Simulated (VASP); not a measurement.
# SrCrF6 (R-3m) in VASP: single point with PBEsol+U

Aim: the single point of SrCrF6 with PBEsol+U.

Program: VASP 6.6.1. These are calculated values, not measurements. Logs are shortened: lines on timing, memory, paths and dates and some standing lists are left out, and cuts for length are marked.

### 1 The cell of the first run

Symmetry: R-3m, No. 166, trigonal system. The conventional cell has a = 7.109 Å, b = 7.109 Å, c = 6.863 Å, α = 90.00°, β = 90.00°, γ = 120.00°. Sr (site symmetry -3m) has 12 F at 2.57 to 2.92 Å and 2 Cr at 3.43 Å within 3.5 Å. Cr (site symmetry -3m) has 6 F at 1.81 Å within 2.4 Å. Within 2.7 Å of F (site symmetry m) lie 1 Cr at 1.81 Å and 6 F at 2.44 to 2.67 Å and 1 Sr at 2.57 Å.

### 2 Single point, PBEsol+U, collinear spin, ferromagnetic start

Contents of INCAR:

```
SYSTEM = SrCrF6
ALGO = Normal ; EDIFF = 1E-7
ENCUT = 520 ; GGA = PS
ISIF = 2 ; ISMEAR = 0
ISPIN = 2 ; LASPH = .True.
LCHARG = .False. ; LDAU = .True.
LDAUJ = 0 0 0 ; LDAUL = -1 2 -1
LDAUPRINT = 1 ; LDAUTYPE = 2
LDAUU = 0 1 0 ; LMAXMIX = 4
LORBIT = 11 ; LREAL = .False.
LWAVE = .False. ; MAGMOM = 0 2 0 0 0 0 0 0
NBANDS = 46 ; NELM = 150
PREC = Accurate ; SIGMA = 0.05
```

Contents of KPOINTS:

```
k-points
0
Gamma
  4 4 4
  0 0 0
```

Contents of POSCAR:

```
SrCrF6
1.0
    3.5544990100      2.0521909600      2.2876700000
   -3.5544990100      2.0521909600      2.2876700000
    0.0000000000     -4.1043819200      2.2876700000
Sr Cr F
1 1 6
Direct
    0.5000000000      0.5000000000      0.5000000000
    0.0000000000      0.0000000000      0.0000000000
    0.2630000000      0.8880000000      0.2630000000
    0.2630000000      0.2630000000      0.8880000000
    0.8880000000      0.2630000000      0.2630000000
    0.7370000000      0.1120000000      0.7370000000
    0.1120000000      0.7370000000      0.7370000000
    0.7370000000      0.7370000000      0.1120000000
```

Potentials or basis: VASP PAW PBE potentials, release 64 (Sr_sv, Cr_pv, F).

The run is started by

```console
cat potpaw_PBE.64/Sr_sv/POTCAR potpaw_PBE.64/Cr_pv/POTCAR potpaw_PBE.64/F/POTCAR > POTCAR
mpirun -np 1 vasp_std > vasp.out
```

OUTCAR:

```text
SYSTEM = SrCrF6
   EDIFF = 1E-7
   ENCUT = 520
   GGA = PS
   ISIF = 2
   ISMEAR = 0
   ISPIN = 2
   LASPH = .True.
   LORBIT = 11
   LREAL = .False.
   NELM = 150
   PREC = Accurate

 ion  position               nearest neighbor table
   1  0.500  0.500  0.500-   4 2.57   8 2.57   5 2.57   6 2.57   7 2.57   3 2.57   8 2.92   4 2.92
                             7 2.92   6 2.92   3 2.92   5 2.92   2 3.43   2 3.43
   2  0.000  0.000  0.000-   4 1.81   8 1.81   5 1.81   6 1.81   7 1.81   3 1.81   1 3.43   1 3.43

   3  0.263  0.888  0.263-   2 1.81   1 2.57   1 2.92
   4  0.263  0.263  0.888-   2 1.81   1 2.57   1 2.92
   5  0.888  0.263  0.263-   2 1.81   1 2.57   1 2.92
   6  0.737  0.112  0.737-   2 1.81   1 2.57   1 2.92
   7  0.112  0.737  0.737-   2 1.81   1 2.57   1 2.92
   8  0.737  0.737  0.112-   2 1.81   1 2.57   1 2.92

  LATTYP: Found a trigonal (rhomboedric) cell.
 ALAT       =     4.6988706066
 COS(alpha) =    -0.1444578936

  Lattice vectors:

 A1 = (   3.5544990100,   2.0521909600,   2.2876700000)
 A2 = (  -3.5544990100,   2.0521909600,   2.2876700000)
 A3 = (   0.0000000000,  -4.1043819200,   2.2876700000)

Analysis of symmetry for initial positions (statically):
=====================================================================
 Subroutine PRICEL returns:
 Original cell was already a primitive cell.

 Routine SETGRP: Setting up the symmetry group for a
 trigonal (rhombohedral) supercell.

 Subroutine GETGRP returns: Found 12 space group operations
 (whereof 12 operations were pure point group operations)
 out of a pool of 12 trial point group operations.

The static configuration has the point symmetry D_3d.

Analysis of symmetry for dynamics (positions and initial velocities):
=====================================================================
 Subroutine PRICEL returns:
 Original cell was already a primitive cell.

 Routine SETGRP: Setting up the symmetry group for a
 trigonal (rhombohedral) supercell.

 Subroutine GETGRP returns: Found 12 space group operations
 (whereof 12 operations were pure point group operations)
 out of a pool of 12 trial point group operations.

The dynamic configuration has the point symmetry D_3d.

Analysis of structural, dynamic, and magnetic symmetry:
=====================================================================
 Subroutine PRICEL returns:
 Original cell was already a primitive cell.

 Routine SETGRP: Setting up the symmetry group for a
 trigonal (rhombohedral) supercell.

 Subroutine GETGRP returns: Found 12 space group operations
 (whereof 12 operations were pure point group operations)
 out of a pool of 12 trial point group operations.

The overall configuration has the point symmetry D_3d.

 Subroutine INISYM returns: Found 12 space group operations
 (whereof 12 operations are pure point group operations),
 and found     1 'primitive' translations

----------------------------------------------------------------------------------------

                                     Primitive cell

  volume of cell :     100.1246

  direct lattice vectors                    reciprocal lattice vectors
     3.554499010  2.052190960  2.287670000     0.140666800  0.081214015  0.145708661
    -3.554499010  2.052190960  2.287670000    -0.140666800  0.081214015  0.145708661
     0.000000000 -4.104381920  2.287670000     0.000000000 -0.162428029  0.145708661

  length of vectors
     4.698870607  4.698870607  4.698870606     0.218206046  0.218206046  0.218206046

  position of ions in fractional coordinates (direct lattice)
     0.500000000  0.500000000  0.500000000
[... 106 lines left out ...]
   J (eV)           for each species LDAUJ =   0.0  0.0  0.0
   GGA     = PS    functional components
   LHFCALC =     F    Hartree Fock is set to
   AEXX    =    0.0000 exact exchange contribution
   IVDW    =     0    specifies the selected vdW correction
   LEPSILON=     F    determine dielectric tensor
   LRPA    =     F    only Hartree local field effects (RPA)
 spin polarized calculation
 Gauss-broadening in eV      SIGMA  =   0.05
  energy-cutoff  :      520.00
  volume of cell :      100.12
 maximum number of plane-waves:      2733
 NGX is ok and might be reduce to    36
   NGX = 17   NGY = 17   NGZ = 17

atom =   2  type =  2  l = 2

 onsite density matrix

spin component  1

  0.5486 -0.0000  0.0000  0.1111 -0.0000
 -0.0000  0.4757 -0.0000 -0.0000  0.1111
  0.0000 -0.0000  0.9632 -0.0000 -0.0000
  0.1111 -0.0000 -0.0000  0.4757  0.0000
 -0.0000  0.1111 -0.0000  0.0000  0.5486

spin component  2

  0.2252  0.0000 -0.0000 -0.1000  0.0000
  0.0000  0.2600  0.0000 -0.0000 -0.1000
 -0.0000  0.0000  0.1216 -0.0000 -0.0000
 -0.1000 -0.0000 -0.0000  0.2600  0.0000
  0.0000 -0.1000 -0.0000  0.0000  0.2252

 occupancies and eigenvectors

  o =  0.1216  v =  0.0000  0.0000  0.0000  0.0000  0.0000  0.0000  0.0000  1.0000  0.0000  0.0000      0.0000  0.0000  0.0000  0.0000  0.0000  0.0000  0.0000  0.0000  0.0000  0.0000
  o =  0.1411  v =  0.0000  0.0000  0.0000  0.0000  0.0000  0.0000 -0.6437  0.0000  0.0000 -0.7653      0.0000  0.0000  0.0000  0.0000  0.0000  0.0000  0.0000  0.0000  0.0000  0.0000
  o =  0.1411  v =  0.0000  0.0000  0.0000  0.0000  0.0000 -0.7653 -0.0000  0.0000 -0.6437 -0.0000      0.0000  0.0000  0.0000  0.0000  0.0000  0.0000  0.0000  0.0000  0.0000  0.0000
  o =  0.3441  v =  0.0000  0.0000  0.0000  0.0000  0.0000  0.0000 -0.7653 -0.0000 -0.0000  0.6437      0.0000  0.0000  0.0000  0.0000  0.0000  0.0000  0.0000  0.0000  0.0000  0.0000
  o =  0.3441  v =  0.0000  0.0000  0.0000  0.0000  0.0000 -0.6437 -0.0000 -0.0000  0.7653  0.0000      0.0000  0.0000  0.0000  0.0000  0.0000  0.0000  0.0000  0.0000  0.0000  0.0000
  o =  0.3952  v = -0.0000  0.8098 -0.0000  0.0000 -0.5867  0.0000  0.0000  0.0000  0.0000  0.0000      0.0000  0.0000  0.0000  0.0000  0.0000  0.0000  0.0000  0.0000  0.0000  0.0000
  o =  0.3952  v = -0.5867 -0.0000  0.0000  0.8098  0.0000  0.0000  0.0000  0.0000  0.0000  0.0000      0.0000  0.0000  0.0000  0.0000  0.0000  0.0000  0.0000  0.0000  0.0000  0.0000
  o =  0.6291  v =  0.0000  0.5867  0.0000  0.0000  0.8098  0.0000  0.0000  0.0000  0.0000  0.0000      0.0000  0.0000  0.0000  0.0000  0.0000  0.0000  0.0000  0.0000  0.0000  0.0000
  o =  0.6291  v =  0.8098 -0.0000 -0.0000  0.5867 -0.0000  0.0000  0.0000  0.0000  0.0000  0.0000      0.0000  0.0000  0.0000  0.0000  0.0000  0.0000  0.0000  0.0000  0.0000  0.0000
  o =  0.9632  v =  0.0000 -0.0000  1.0000 -0.0000 -0.0000  0.0000  0.0000  0.0000  0.0000  0.0000      0.0000  0.0000  0.0000  0.0000  0.0000  0.0000  0.0000  0.0000  0.0000  0.0000

 number of electron      64.0000096 magnetization       1.9999998

 Free energy of the ion-electron system (eV)
  ---------------------------------------------------
  ext. energy  EPLUGINS =         0.00000000
  ---------------------------------------------------
  free energy    TOTEN  =       -46.69294701 eV

  energy without entropy =      -46.68404840  energy(sigma->0) =      -46.68849771

 E-fermi :   1.1640     XC(G=0): -10.2134

 val. band max:        1.1554477516   @ k =   0.5000   0.5000   0.2500
 cond. band min:       1.1690848706   @ k =  -0.2500   0.2500   0.2500
 fundamental gap:      0.0136371190
 Fermi energy:         1.1640032871

 spin component 1

 k-point     1 :       0.0000    0.0000    0.0000
  band No.  band energies     occupation
      1     -43.8091      1.00000
      2     -43.8091      1.00000
      3     -43.6105      1.00000
      4     -32.0641      1.00000
      5     -21.9267      1.00000
      6     -21.0730      1.00000
[... 600 lines left out ...]
     43      12.0690      0.00000
     44      12.6257      0.00000
 Fermi energy:         1.1640032871

 spin component 2

 k-point     1 :       0.0000    0.0000    0.0000
  band No.  band energies     occupation
      1     -41.8448      1.00000
      2     -41.8448      1.00000
      3     -41.3029      1.00000
      4     -32.0639      1.00000
      5     -21.9063      1.00000
      6     -21.0501      1.00000
[... 600 lines left out ...]
     43      12.0839      0.00000
     44      12.8067      0.00000
 [bands above 44 left out]

------------------------ aborting loop because EDIFF is reached ----------------------------------------

  FORCE on cell =-STRESS in cart. coord.  units (eV):
  Direction    XX          YY          ZZ          XY          YZ          ZX
  --------------------------------------------------------------------------------------
  -------------------------------------------------------------------------------------
  Total        0.0636910      0.0636910      4.7611823      0.0000000     -0.0000000      0.0000000
  in kB        1.0191735      1.0191735     76.1876534      0.0000000     -0.0000000      0.0000000
  external PRESSURE =      26.0753335 kB  Pullay stress =       0.0000000 kB

 VOLUME and BASIS-vectors are now :
 -----------------------------------------------------------------------------
  energy-cutoff  :      520.00
  volume of cell :      100.12
      direct lattice vectors                 reciprocal lattice vectors
     3.554499010  2.052190960  2.287670000     0.140666800  0.081214015  0.145708661
    -3.554499010  2.052190960  2.287670000    -0.140666800  0.081214015  0.145708661
     0.000000000 -4.104381920  2.287670000     0.000000000 -0.162428029  0.145708661

 POSITION                                       TOTAL-FORCE (eV/Angst)
 -----------------------------------------------------------------------------------
      0.00000      0.00000      3.43150         0.000000     -0.000000     -0.000000
      0.00000      0.00000      0.00000         0.000000     -0.000000     -0.000000
     -2.22156      1.28262      3.23477         0.005476     -0.003162      1.037044
      0.00000     -2.56524      3.23477         0.000000      0.006323      1.037044
      2.22156      1.28262      3.23477        -0.005476     -0.003162      1.037044
      2.22156     -1.28262      3.62824        -0.005476      0.003162     -1.037044
     -2.22156     -1.28262      3.62824         0.005476      0.003162     -1.037044
      0.00000      2.56524      3.62824         0.000000     -0.006323     -1.037044
 -----------------------------------------------------------------------------------
    total drift:                                0.000000      0.000000     -0.000000

  FREE ENERGIE OF THE ION-ELECTRON SYSTEM (eV)
  ---------------------------------------------------
  free  energy   TOTEN  =       -46.6929470110 eV

  energy  without entropy=      -46.6840484042  energy(sigma->0) =      -46.68849771

 total charge

# of ion       s       p       d       tot
------------------------------------------
    1        1.984   5.746   0.119   7.848
    2        0.381   6.533   4.059  10.972
    3        1.740   4.346   0.000   6.086
    4        1.740   4.346   0.000   6.086
    5        1.740   4.346   0.000   6.086
    6        1.740   4.346   0.000   6.086
    7        1.740   4.346   0.000   6.086
    8        1.740   4.346   0.000   6.086
--------------------------------------------------
tot         12.804  38.353   4.177  55.334

 magnetization (x)

# of ion       s       p       d       tot
------------------------------------------
    1        0.000  -0.000   0.001   0.001
    2        0.015   0.019   1.919   1.953
    3       -0.000  -0.002   0.000  -0.003
    4       -0.000  -0.002   0.000  -0.003
    5       -0.000  -0.002   0.000  -0.003
    6       -0.000  -0.002   0.000  -0.003
    7       -0.000  -0.002   0.000  -0.003
    8       -0.000  -0.002   0.000  -0.003
--------------------------------------------------
tot          0.015   0.004   1.920   1.939
```

Wall time 3.5 min (1 thread of Intel Xeon 8259CL, shared host); peak memory 0.29 GiB.

What came out:

```
Free energy                                           : -46.6929 eV
Pressure                                              : 2.6 GPa
Largest force                                         : 1.037 eV/Å
Band gap on the k mesh                                : zero (filled and empty bands overlap)
Net moment                                            : 2.00 μB per cell
Site moments                                          : Sr +0.00; Cr +1.95; F -0.00 μB
Valence electrons inside the program's atomic spheres : Sr 7.85; Cr 10.97; F 6.09
```

Forces in eV/Å, atoms in the order of the input:
```
Sr   0.000  0.000  0.000
Cr   0.000  0.000  0.000
F    0.005 -0.003  1.037
F    0.000  0.006  1.037
F   -0.005 -0.003  1.037
F   -0.005  0.003 -1.037
F    0.005  0.003 -1.037
F    0.000 -0.006 -1.037
```

Stress tensor (GPa, compression positive):
```
0.10 0.00 0.00
0.00 0.10 0.00
0.00 0.00 7.62
```

Levels at points of the mesh, in eV from the Fermi level:
Spin up:
```
           k point  band 30  band 31  band 32  band 33  band 34  band 35  band 36  band 37
(0.00, 0.00, 0.00)    -2.35    -1.84    -0.34    -0.17    -0.17     2.94     2.94     4.40
(0.50, 0.00, 0.00)    -2.35    -2.23    -0.37    -0.15     0.06     3.20     3.20     4.40
(0.50, 0.50, 0.00)    -2.62    -2.41    -0.56    -0.15     0.22     2.82     3.15     4.40
(0.50, 0.50, 0.50)    -2.67    -2.53    -0.64     0.12     0.12     3.01     3.01     4.40
```
Spin down:
| k point | band 28 | band 29 | band 30 | band 31 | band 32 | band 33 | band 34 | band 35 |
| --- | --- | --- | --- | --- | --- | --- | --- | --- |
| (0.00, 0.00, 0.00) | -2.60 | -2.37 | -2.37 | -1.85 | 2.09 | 2.09 | 2.52 | 3.97 |
| (0.50, 0.00, 0.00) | -2.72 | -2.54 | -2.36 | -2.21 | 2.12 | 2.23 | 2.53 | 4.24 |
| (0.50, 0.50, 0.00) | -2.84 | -2.70 | -2.62 | -2.34 | 2.07 | 2.31 | 2.41 | 3.88 |
| (0.50, 0.50, 0.50) | -2.90 | -2.63 | -2.63 | -2.53 | 2.26 | 2.26 | 2.38 | 4.06 |

Eigenvalues of the final occupation matrices:
| site | spin | trace | eigenvalues |
| --- | --- | --- | --- |
| site 2 d | 1 | 3.01 | 0.40 0.40 0.63 0.63 0.96 |
| site 2 d | 2 | 1.09 | 0.12 0.14 0.14 0.34 0.34 |

Caveat: the PAW data sets were made with another functional, which shifts forces and pressure a little; a cell with one magnetic atom can't hold antiferromagnetic order, which such compounds often take. The state reached can hang on the start; a lower one may exist.
